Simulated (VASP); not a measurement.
# Lattice of SnAs, functional by functional

Which functional gives which lattice for SnAs? The starting structure is a computed structure from the Materials Project.

Calculated with VASP 6.6.1; Kohn-Sham DFT with plane waves and PAW; PBEsol, LDA, PBE, PBEsol + D3(BJ), r2SCAN, r2SCAN + rVV10, rev-vdW-DF2 and TPSS.

### 1. The structure

Symmetry: Fm-3m, No. 225, cubic system. Conventional cell: a = 5.754 Å, b = 5.754 Å, c = 5.754 Å, α = 90.00°, β = 90.00°, γ = 90.00°. Sn has 6 As at 2.88 Å nearest. As has 6 Sn at 2.88 Å nearest. Farther neighbours are not listed.

### 2. Relaxation with PBEsol

PBEsol restores the gradient expansion of exchange and is tuned for the cells of solids.

Contents of INCAR:

```
SYSTEM = SnAs
PREC = Accurate
ENCUT = 450
EDIFF = 1E-06
NELM = 100
ISMEAR = 1
SIGMA = 0.1
LREAL = .FALSE.
ALGO = Normal
GGA = PS
NBANDS = 15
LORBIT = 11
LWAVE = .FALSE.
LCHARG = .FALSE.
KPAR = 2
IBRION = 2
NSW = 50
ISIF = 3
EDIFFG = -0.01
```

Contents of POSCAR:

```
SnAs
1.0
    0.0000000000      2.8768709376      2.8768709376
    2.8768709376      0.0000000000      2.8768709376
    2.8768709376      2.8768709376      0.0000000000
Sn As
1 1
Direct
    0.5000000000      0.5000000000      0.5000000000
    0.0000000000      0.0000000000      0.0000000000
```

Contents of KPOINTS:

```
Automatic mesh
0
Gamma
8 8 8
0 0 0
```

The projector-augmented-wave data sets are Sn_d and As (PBE family, release 64).

Started as:

```
> mpirun -np 2 vasp_std
```

The program printed:

```text
[banner, memory and clock lines left out]
running    2 mpi-ranks, on    1 nodes
 distrk:  each k-point on    1 cores,    2 groups
 distr:  one band on    1 cores,    1 groups

 POSCAR found type information on POSCAR SnAs
 POSCAR found :  2 types and       2 ions
|                                                                             |
|               ----> ADVICE to this user running VASP <----                  |
|                                                                             |
|     You enforced a specific xc type in the INCAR file but a different       |
|     [... a line on the potential file left out ...]
|     I HOPE YOU KNOW WHAT YOU ARE DOING!                                     |
|                                                                             |

 LDA part: xc-table for (Slater+PW92), standard interpolation
 POSCAR, INCAR and KPOINTS ok, starting setup
 FFT: planning ... GRIDC
 FFT: planning ... GRID_SOFT
 FFT: planning ... GRID
 WAVECAR not read
 entering main loop
       N       E                     dE             d eps       ncg     rms          rms(c)
DAV:   1     0.101222290332E+03    0.10122E+03   -0.90123E+03   877   0.146E+03
DAV:   2    -0.171723271980E+01   -0.10294E+03   -0.10024E+03   954   0.345E+02
DAV:   3    -0.944606137486E+01   -0.77288E+01   -0.76458E+01  1080   0.819E+01
DAV:   4    -0.961369942979E+01   -0.16764E+00   -0.16762E+00  1024   0.131E+01
DAV:   5    -0.961843472454E+01   -0.47353E-02   -0.47352E-02  1186   0.219E+00    0.266E+00
DAV:   6    -0.951165947567E+01    0.10678E+00   -0.20475E-01  1322   0.488E+00    0.156E+00
DAV:   7    -0.950292801089E+01    0.87315E-02   -0.48477E-02  1154   0.178E+00    0.519E-01
DAV:   8    -0.950203924867E+01    0.88876E-03   -0.44980E-03  1109   0.757E-01    0.673E-02
DAV:   9    -0.950202329771E+01    0.15951E-04   -0.46143E-04  1171   0.251E-01    0.568E-02
DAV:  10    -0.950202247192E+01    0.82578E-06   -0.37891E-05  1031   0.454E-02    0.316E-02
DAV:  11    -0.950201949738E+01    0.29745E-05   -0.15050E-05  1318   0.409E-02    0.304E-03
DAV:  12    -0.950201939653E+01    0.10085E-06   -0.12723E-06   797   0.995E-03
   1 F= -.95020194E+01 E0= -.95016350E+01  d E =-.950202E+01
 curvature:   0.00 expect dE= 0.000E+00 dE for cont linesearch  0.000E+00
 trial: gam= 0.00000 g(F)=  0.302E-58 g(S)=  0.975E-02 ort = 0.000E+00 (trialstep = 0.100E+01)
 search vector abs. value=  0.975E-02
 bond charge predicted
       N       E                     dE             d eps       ncg     rms          rms(c)
DAV:   1    -0.961626871665E+01   -0.11425E+00   -0.23056E+00  1073   0.249E+01    0.184E+00
DAV:   2    -0.952690642827E+01    0.89362E-01   -0.14529E-01  1087   0.710E+00    0.819E-01
DAV:   3    -0.950520104201E+01    0.21705E-01   -0.58417E-02  1095   0.412E+00    0.120E-01
DAV:   4    -0.950471249559E+01    0.48855E-03   -0.22657E-03   905   0.514E-01    0.607E-02
DAV:   5    -0.950447690785E+01    0.23559E-03   -0.17903E-04  1267   0.130E-01    0.123E-02
DAV:   6    -0.950447044722E+01    0.64606E-05   -0.15704E-05  1101   0.583E-02    0.609E-03
DAV:   7    -0.950447039376E+01    0.53454E-07   -0.13408E-06   641   0.117E-02
   2 F= -.95044704E+01 E0= -.95038914E+01  d E =-.245100E-02
 trial-energy change:   -0.002451  1 .order   -0.002578   -0.009755    0.004599
 step:   0.6678(harm=  0.6796)  dis= 0.00000  next Energy=    -9.505239 (dE=-0.322E-02)
 bond charge predicted
       N       E                     dE             d eps       ncg     rms          rms(c)
DAV:   1    -0.951752273480E+01   -0.13052E-01   -0.26325E-01  1066   0.881E+00    0.604E-01
DAV:   2    -0.950781460918E+01    0.97081E-02   -0.15492E-02  1080   0.226E+00    0.273E-01
DAV:   3    -0.950535771781E+01    0.24569E-02   -0.68883E-03  1111   0.139E+00    0.381E-02
DAV:   4    -0.950529769814E+01    0.60020E-04   -0.26574E-04   954   0.184E-01    0.193E-02
DAV:   5    -0.950526571906E+01    0.31979E-04   -0.18988E-05  1354   0.407E-02    0.511E-03
DAV:   6    -0.950526351181E+01    0.22072E-05   -0.36710E-06   933   0.320E-02    0.195E-03
DAV:   7    -0.950526331810E+01    0.19371E-06   -0.19814E-07   498   0.533E-03
   3 F= -.95052633E+01 E0= -.95047319E+01  d E =-.324392E-02
 curvature:  -0.34 expect dE=-0.363E-07 dE for cont linesearch -0.363E-07
 trial: gam= 0.00000 g(F)=  0.159E-58 g(S)=  0.107E-06 ort =-0.323E-04 (trialstep = 0.934E+00)
 search vector abs. value=  0.107E-06
 reached required accuracy - stopping structural energy minimisation
```

Run time: 19 s. Hardware: 2 MPI ranks of AMD EPYC 7R43, shared host; peak memory 0.27 GiB; 37 s of CPU time.

The logs omit lines about the potential files and the build; timing stands in the text.

OUTCAR, selected parts (step 2):

```text
ion  position               nearest neighbor table
   1  0.500  0.500  0.500-   2 2.88   2 2.88   2 2.88   2 2.88   2 2.88   2 2.88
   2  0.000  0.000  0.000-   1 2.88   1 2.88   1 2.88   1 2.88   1 2.88   1 2.88

  LATTYP: Found a face centered cubic cell.
 ALAT       =     5.7537418752

 Subroutine GETGRP returns: Found 48 space group operations
 (whereof 48 operations were pure point group operations)

The static configuration has the point symmetry O_h .

 Found     29 irreducible k-points:

   k-points           NKPTS =     29   k-points in BZ     NKDIM =     29   number of bands    NBANDS=     15

   dimension x,y,z NGX =    28 NGY =   28 NGZ =   28
   dimension x,y,z NGXF=    56 NGYF=   56 NGZF=   56

   ENCUT  =  450.0 eV  33.07 Ry    5.75 a.u.   7.04  7.04  7.04*2*pi/ulx,y,z

   NELECT =      19.0000    total number of electrons

 k-points in reciprocal lattice and weights: Automatic mesh
   0.00000000  0.00000000  0.00000000       0.002
   0.12500000  0.00000000  0.00000000       0.016
   0.25000000  0.00000000  0.00000000       0.016
   0.37500000  0.00000000  0.00000000       0.016
   0.50000000  0.00000000  0.00000000       0.008
   0.12500000  0.12500000  0.00000000       0.012
   0.25000000  0.12500000  0.00000000       0.047
   0.37500000  0.12500000  0.00000000       0.047
   0.50000000  0.12500000  0.00000000       0.047
[...]
-0.37500000  0.50000000  0.12500000       0.023
  -0.25000000  0.50000000  0.25000000       0.012

 average (electrostatic) potential at core
       1 -99.9365       2 -47.4388

 E-fermi :   6.8217

 k-point     1 :       0.0000    0.0000    0.0000
  band No.  band energies     occupation
    ...
      6      -6.2593      2.00000
      7       4.2789      2.00000
      8       5.8576      2.00000
      9       5.8576      2.00000
     10       5.8576      2.00000
     11      12.4128      0.00000
     12      12.4128      0.00000
     13      12.4128      0.00000
     14      12.9376      0.00000
     15      12.9376      0.00000

 k-point     2 :       0.1250    0.0000    0.0000
  band No.  band energies     occupation
    ...
      6      -6.0717      2.00000
      7       2.9576      2.00000
      8       5.8791      2.00000
      9       5.8791      2.00000
     10       6.8044      1.28791
     11      11.3910      0.00000
     12      11.3910      0.00000
     13      11.4444      0.00000
     14      12.9419      0.00000
     15      13.3784      0.00000

 k-point     3 :       0.2500    0.0000    0.0000
  band No.  band energies     occupation
    ...
      5     -14.5028      2.00000
      6      -5.5259      2.00000
      7       1.0362      2.00000
      8       5.9779      2.00000
      9       5.9779      2.00000
     10       7.5704     -0.00000
     11       9.9194      0.00000
     12       9.9194      0.00000
     13      10.3365      0.00000
     14      13.4623      0.00000
    ...

  Total        0.0012156      0.0012156      0.0012156     -0.0000000      0.0000000     -0.0000000
  in kB        0.0416339      0.0416339      0.0416339     -0.0000000      0.0000000     -0.0000000
  external PRESSURE =       0.0416339 kB  Pullay stress =       0.0000000 kB

  energy-cutoff  :      450.00
  volume of cell :       46.78
      direct lattice vectors                 reciprocal lattice vectors
     0.000000000  2.859855775  2.859855775    -0.174833991  0.174833991  0.174833991
     2.859855775  0.000000000  2.859855775     0.174833991 -0.174833991  0.174833991
     2.859855775  2.859855775 -0.000000000     0.174833991  0.174833991 -0.174833991

 POSITION                                       TOTAL-FORCE (eV/Angst)
 -----------------------------------------------------------------------------------
      2.85986      2.85986      2.85986        -0.000000     -0.000000     -0.000000
      0.00000      0.00000     -0.00000         0.000000      0.000000      0.000000
 -----------------------------------------------------------------------------------
    total drift:                                0.000000      0.000000      0.000000

  FREE ENERGIE OF THE ION-ELECTRON SYSTEM (eV)
  ---------------------------------------------------
  free  energy   TOTEN  =        -9.5052633181 eV

  energy  without entropy=       -9.5036690168  energy(sigma->0) =       -9.50473188

 reached required accuracy - stopping structural energy minimisation

 total charge
# of ion       s       p       d       tot
------------------------------------------
    1        1.224   0.945  10.016  12.186
    2        1.265   1.446   0.033   2.744
--------------------------------------------------
tot          2.489   2.391  10.050  14.930

[... 3 further parts left out ...]
```

This run has no spin polarisation. Its electron count is odd, so without a moment it is a metal by construction. The run shows no gap at this level; if that holds and bands cross the Fermi level widely, this k-mesh is coarse for it. The PAW data sets were made with PBE, which is usual practice but a small mismatch for other functionals. The run keeps the 48 symmetry operations of its start, so it cannot find a distortion of lower symmetry.

With PBEsol the relaxed cell holds 23.390 Å³ an atom, -1.76 % against the starting cell, with a = 5.720 Å.

### 3. Relaxation with LDA

LDA, the lowest rung, knows the local density alone. This run starts from the cell of an earlier relaxation, which isn't shown; the restart sets up the plane waves anew.

INCAR, as its differences from that of step 2:

```diff
@@ -9,3 +9,3 @@
 ALGO = Normal
-GGA = PS
+GGA = CA
 NBANDS = 15
```

Contents of POSCAR:

```
SnAs
1.0
    0.0000000000      2.8384793665      2.8384793665
    2.8384793665      0.0000000000      2.8384793665
    2.8384793665      2.8384793665      0.0000000000
Sn As
1 1
Direct
    0.5000000000      0.5000000000      0.5000000000
    0.0000000000      0.0000000000      0.0000000000
```

KPOINTS is that of step 2.

Potentials, in the order of the species: Sn_d and As (LDA family, release 64).

Started as:

```
> mpirun -np 2 vasp_std
```

The program printed:

```text
[banner, memory and clock lines left out]
running    2 mpi-ranks, on    1 nodes
[...]
LDA part: xc-table for (Slater(with rela. corr.)+CA(PZ))
 , standard interpolation
 POSCAR, INCAR and KPOINTS ok, starting setup
[...]
entering main loop
       N       E                     dE             d eps       ncg     rms          rms(c)
DAV:   1     0.106798274874E+03    0.10680E+03   -0.90864E+03   891   0.150E+03
DAV:   2    -0.149594868982E+01   -0.10829E+03   -0.10566E+03   919   0.361E+02
DAV:   3    -0.996218895080E+01   -0.84662E+01   -0.83364E+01  1143   0.842E+01
DAV:   4    -0.101510464146E+02   -0.18886E+00   -0.18870E+00   954   0.137E+01
[...]
DAV:  10    -0.100253337962E+02    0.90173E-06   -0.42766E-05  1017   0.469E-02    0.352E-02
DAV:  11    -0.100253309183E+02    0.28779E-05   -0.13675E-05  1315   0.322E-02    0.625E-03
DAV:  12    -0.100253310164E+02   -0.98118E-07   -0.16735E-06   771   0.148E-02
   1 F= -.10025331E+02 E0= -.10024769E+02  d E =-.100253E+02
[...]
reached required accuracy - stopping structural energy minimisation
```

Run time: 8.2 s. Hardware: 2 MPI ranks; peak memory 0.22 GiB.

OUTCAR, selected parts (step 3):

```text
  Total       -0.0073093     -0.0073093     -0.0073093     -0.0000000     -0.0000000     -0.0000000
  in kB       -0.2560340     -0.2560340     -0.2560340     -0.0000000     -0.0000000     -0.0000000
  external PRESSURE =      -0.2560340 kB  Pullay stress =       0.0000000 kB

 POSITION                                       TOTAL-FORCE (eV/Angst)
 -----------------------------------------------------------------------------------
      2.83848      2.83848      2.83848         0.000000      0.000000     -0.000000
      0.00000      0.00000      0.00000        -0.000000     -0.000000      0.000000
 -----------------------------------------------------------------------------------
    total drift:                                0.000000      0.000000      0.000000

  FREE ENERGIE OF THE ION-ELECTRON SYSTEM (eV)
  ---------------------------------------------------
  free  energy   TOTEN  =       -10.0253310164 eV

  energy  without entropy=      -10.0236455134  energy(sigma->0) =      -10.02476918

[... 2 parts as in an earlier step ...]

[... 2 further parts left out ...]
[key lines of the parts left out:]
E-fermi :   7.0876
```

With LDA the relaxed cell holds 22.870 Å³ an atom, -3.95 % against the starting cell, with a = 5.677 Å. That is -2.23 % from PBEsol.

### 4. Relaxation with PBE

PBE, the usual starting point, adds the gradient of the density. This run starts from the cell of an earlier relaxation, which isn't shown; the restart sets up the plane waves anew.

INCAR, as its differences from that of step 3:

```diff
@@ -9,3 +9,3 @@
 ALGO = Normal
-GGA = CA
+GGA = PE
 NBANDS = 15
```

Contents of POSCAR:

```
SnAs
1.0
    0.0000000000      2.9056457288      2.9056457288
    2.9056457288      0.0000000000      2.9056457288
    2.9056457288      2.9056457288      0.0000000000
Sn As
1 1
Direct
    0.5000000000      0.5000000000      0.5000000000
    0.0000000000      0.0000000000      0.0000000000
```

KPOINTS is that of step 3.

Potentials, in the order of the species: Sn_d and As (PBE family, release 64).

Started as:

```
> mpirun -np 2 vasp_std
```

The program printed:

```text
[banner, memory and clock lines left out]
running    2 mpi-ranks, on    1 nodes
[...]
LDA part: xc-table for (Slater+PW92), standard interpolation
 POSCAR, INCAR and KPOINTS ok, starting setup
[...]
entering main loop
       N       E                     dE             d eps       ncg     rms          rms(c)
DAV:   1     0.102751528232E+03    0.10275E+03   -0.90286E+03   891   0.147E+03
DAV:   2    -0.801292803019E+00   -0.10355E+03   -0.10087E+03   975   0.346E+02
DAV:   3    -0.854028756279E+01   -0.77390E+01   -0.76861E+01  1108   0.804E+01
DAV:   4    -0.870398175590E+01   -0.16369E+00   -0.16367E+00  1003   0.132E+01
[...]
DAV:  10    -0.860396167595E+01   -0.34265E-05   -0.35915E-05  1046   0.441E-02    0.311E-02
DAV:  11    -0.860396302884E+01   -0.13529E-05   -0.12947E-05  1104   0.340E-02    0.877E-03
DAV:  12    -0.860396248385E+01    0.54499E-06   -0.25794E-06  1066   0.155E-02
   1 F= -.86039625E+01 E0= -.86036757E+01  d E =-.860396E+01
[...]
reached required accuracy - stopping structural energy minimisation
```

Wall time 9 s (2 MPI ranks); peak memory 0.25 GiB; 17 s of CPU time.

From OUTCAR (step 4):

```text
  Total       -0.0135799     -0.0135799     -0.0135799      0.0000000      0.0000000      0.0000000
  in kB       -0.4434551     -0.4434551     -0.4434551      0.0000000      0.0000000      0.0000000
  external PRESSURE =      -0.4434551 kB  Pullay stress =       0.0000000 kB

 POSITION                                       TOTAL-FORCE (eV/Angst)
 -----------------------------------------------------------------------------------
      2.90565      2.90565      2.90565         0.000000     -0.000000      0.000000
      0.00000      0.00000      0.00000        -0.000000      0.000000     -0.000000
 -----------------------------------------------------------------------------------
    total drift:                                0.000000      0.000000      0.000000

  FREE ENERGIE OF THE ION-ELECTRON SYSTEM (eV)
  ---------------------------------------------------
  free  energy   TOTEN  =        -8.6039624839 eV

  energy  without entropy=       -8.6031021641  energy(sigma->0) =       -8.60367571

[... 2 parts as in an earlier step ...]

[... 2 further parts left out ...]
[key lines of the parts left out:]
E-fermi :   6.4108
```

With PBE the relaxed cell holds 24.532 Å³ an atom, +3.03 % against the starting cell, with a = 5.811 Å. That is +4.88 % from PBEsol.

### 5. Relaxation with PBEsol + D3(BJ)

D3 with Becke-Johnson damping keeps a finite attraction at short range. This run starts from the cell of an earlier relaxation, which isn't shown; the restart sets up the plane waves anew.

INCAR, as its differences from that of step 4:

```diff
@@ -9,3 +9,4 @@
 ALGO = Normal
-GGA = PE
+GGA = PS
+IVDW = 12
 NBANDS = 15
```

Contents of POSCAR:

```
SnAs
1.0
    0.0000000000      2.8227819209      2.8227819209
    2.8227819209      0.0000000000      2.8227819209
    2.8227819209      2.8227819209      0.0000000000
Sn As
1 1
Direct
    0.5000000000      0.5000000000      0.5000000000
    0.0000000000      0.0000000000      0.0000000000
```

KPOINTS is that of step 4.

Started as:

```
> mpirun -np 2 vasp_std
```

The program printed:

```text
[banner, memory and clock lines left out]
running    2 mpi-ranks, on    1 nodes
[...]
[... a notice as in an earlier step ...]

 LDA part: xc-table for (Slater+PW92), standard interpolation
 POSCAR, INCAR and KPOINTS ok, starting setup
[...]
entering main loop
       N       E                     dE             d eps       ncg     rms          rms(c)
DAV:   1     0.101516048551E+03    0.10152E+03   -0.89685E+03   877   0.151E+03
DAV:   2    -0.178686823409E+01   -0.10330E+03   -0.10106E+03   905   0.338E+02
DAV:   3    -0.945252585729E+01   -0.76657E+01   -0.76101E+01  1143   0.796E+01
DAV:   4    -0.960446938926E+01   -0.15194E+00   -0.15191E+00   968   0.127E+01
[...]
DAV:  10    -0.948900211063E+01   -0.96482E-07   -0.19599E-05  1038   0.326E-02    0.311E-02
DAV:  11    -0.948900079088E+01    0.13197E-05   -0.48044E-06  1164   0.239E-02    0.628E-03
DAV:  12    -0.948900031764E+01    0.47325E-06   -0.60512E-07   596   0.895E-03
   1 F= -.10308630E+02 E0= -.10308130E+02  d E =-.103086E+02
[...]
reached required accuracy - stopping structural energy minimisation
```

Run time: 9 s. Hardware: 2 MPI ranks; peak memory 0.28 GiB; 17 s of CPU time.

From OUTCAR (step 5):

```text
 Edisp (eV)   -0.81963

  Total      -0.01149    -0.01149    -0.01149     0.00000    -0.00000     0.00000
  in kB      -0.40925    -0.40925    -0.40925     0.00000    -0.00000     0.00000
  external pressure =       -0.41 kB  Pullay stress =        0.00 kB

 POSITION                                       TOTAL-FORCE (eV/Angst)
 -----------------------------------------------------------------------------------
      2.82278      2.82278      2.82278        -0.000000     -0.000000      0.000000
      0.00000      0.00000      0.00000         0.000000      0.000000     -0.000000
 -----------------------------------------------------------------------------------
    total drift:                                0.000000      0.000000      0.000000

  FREE ENERGIE OF THE ION-ELECTRON SYSTEM (eV)
  ---------------------------------------------------
  free  energy   TOTEN  =       -10.3086295347 eV

  energy  without entropy=      -10.3071294851  energy(sigma->0) =      -10.30812952

[... 2 parts as in an earlier step ...]

[... 2 further parts left out ...]
[key lines of the parts left out:]
E-fermi :   7.3272
```

With PBEsol + D3(BJ) the relaxed cell holds 22.492 Å³ an atom, -5.54 % against the starting cell, with a = 5.646 Å. That is -3.84 % from PBEsol.

(Part 1 of 2 ends here.)

[Lines on the potential files, build, host, timing and source positions are cut from VASP's logs without a mark.]

[Logs are printed without paths, hosts, clocks, repeated set-up lines and the standing remarks that a program may print on its own settings, such as how far it seeks lower states.]

[Hosts, paths, dates, database ids (printed as entryN), source tags and the programs' standing remarks are cut or masked in the printed files.]
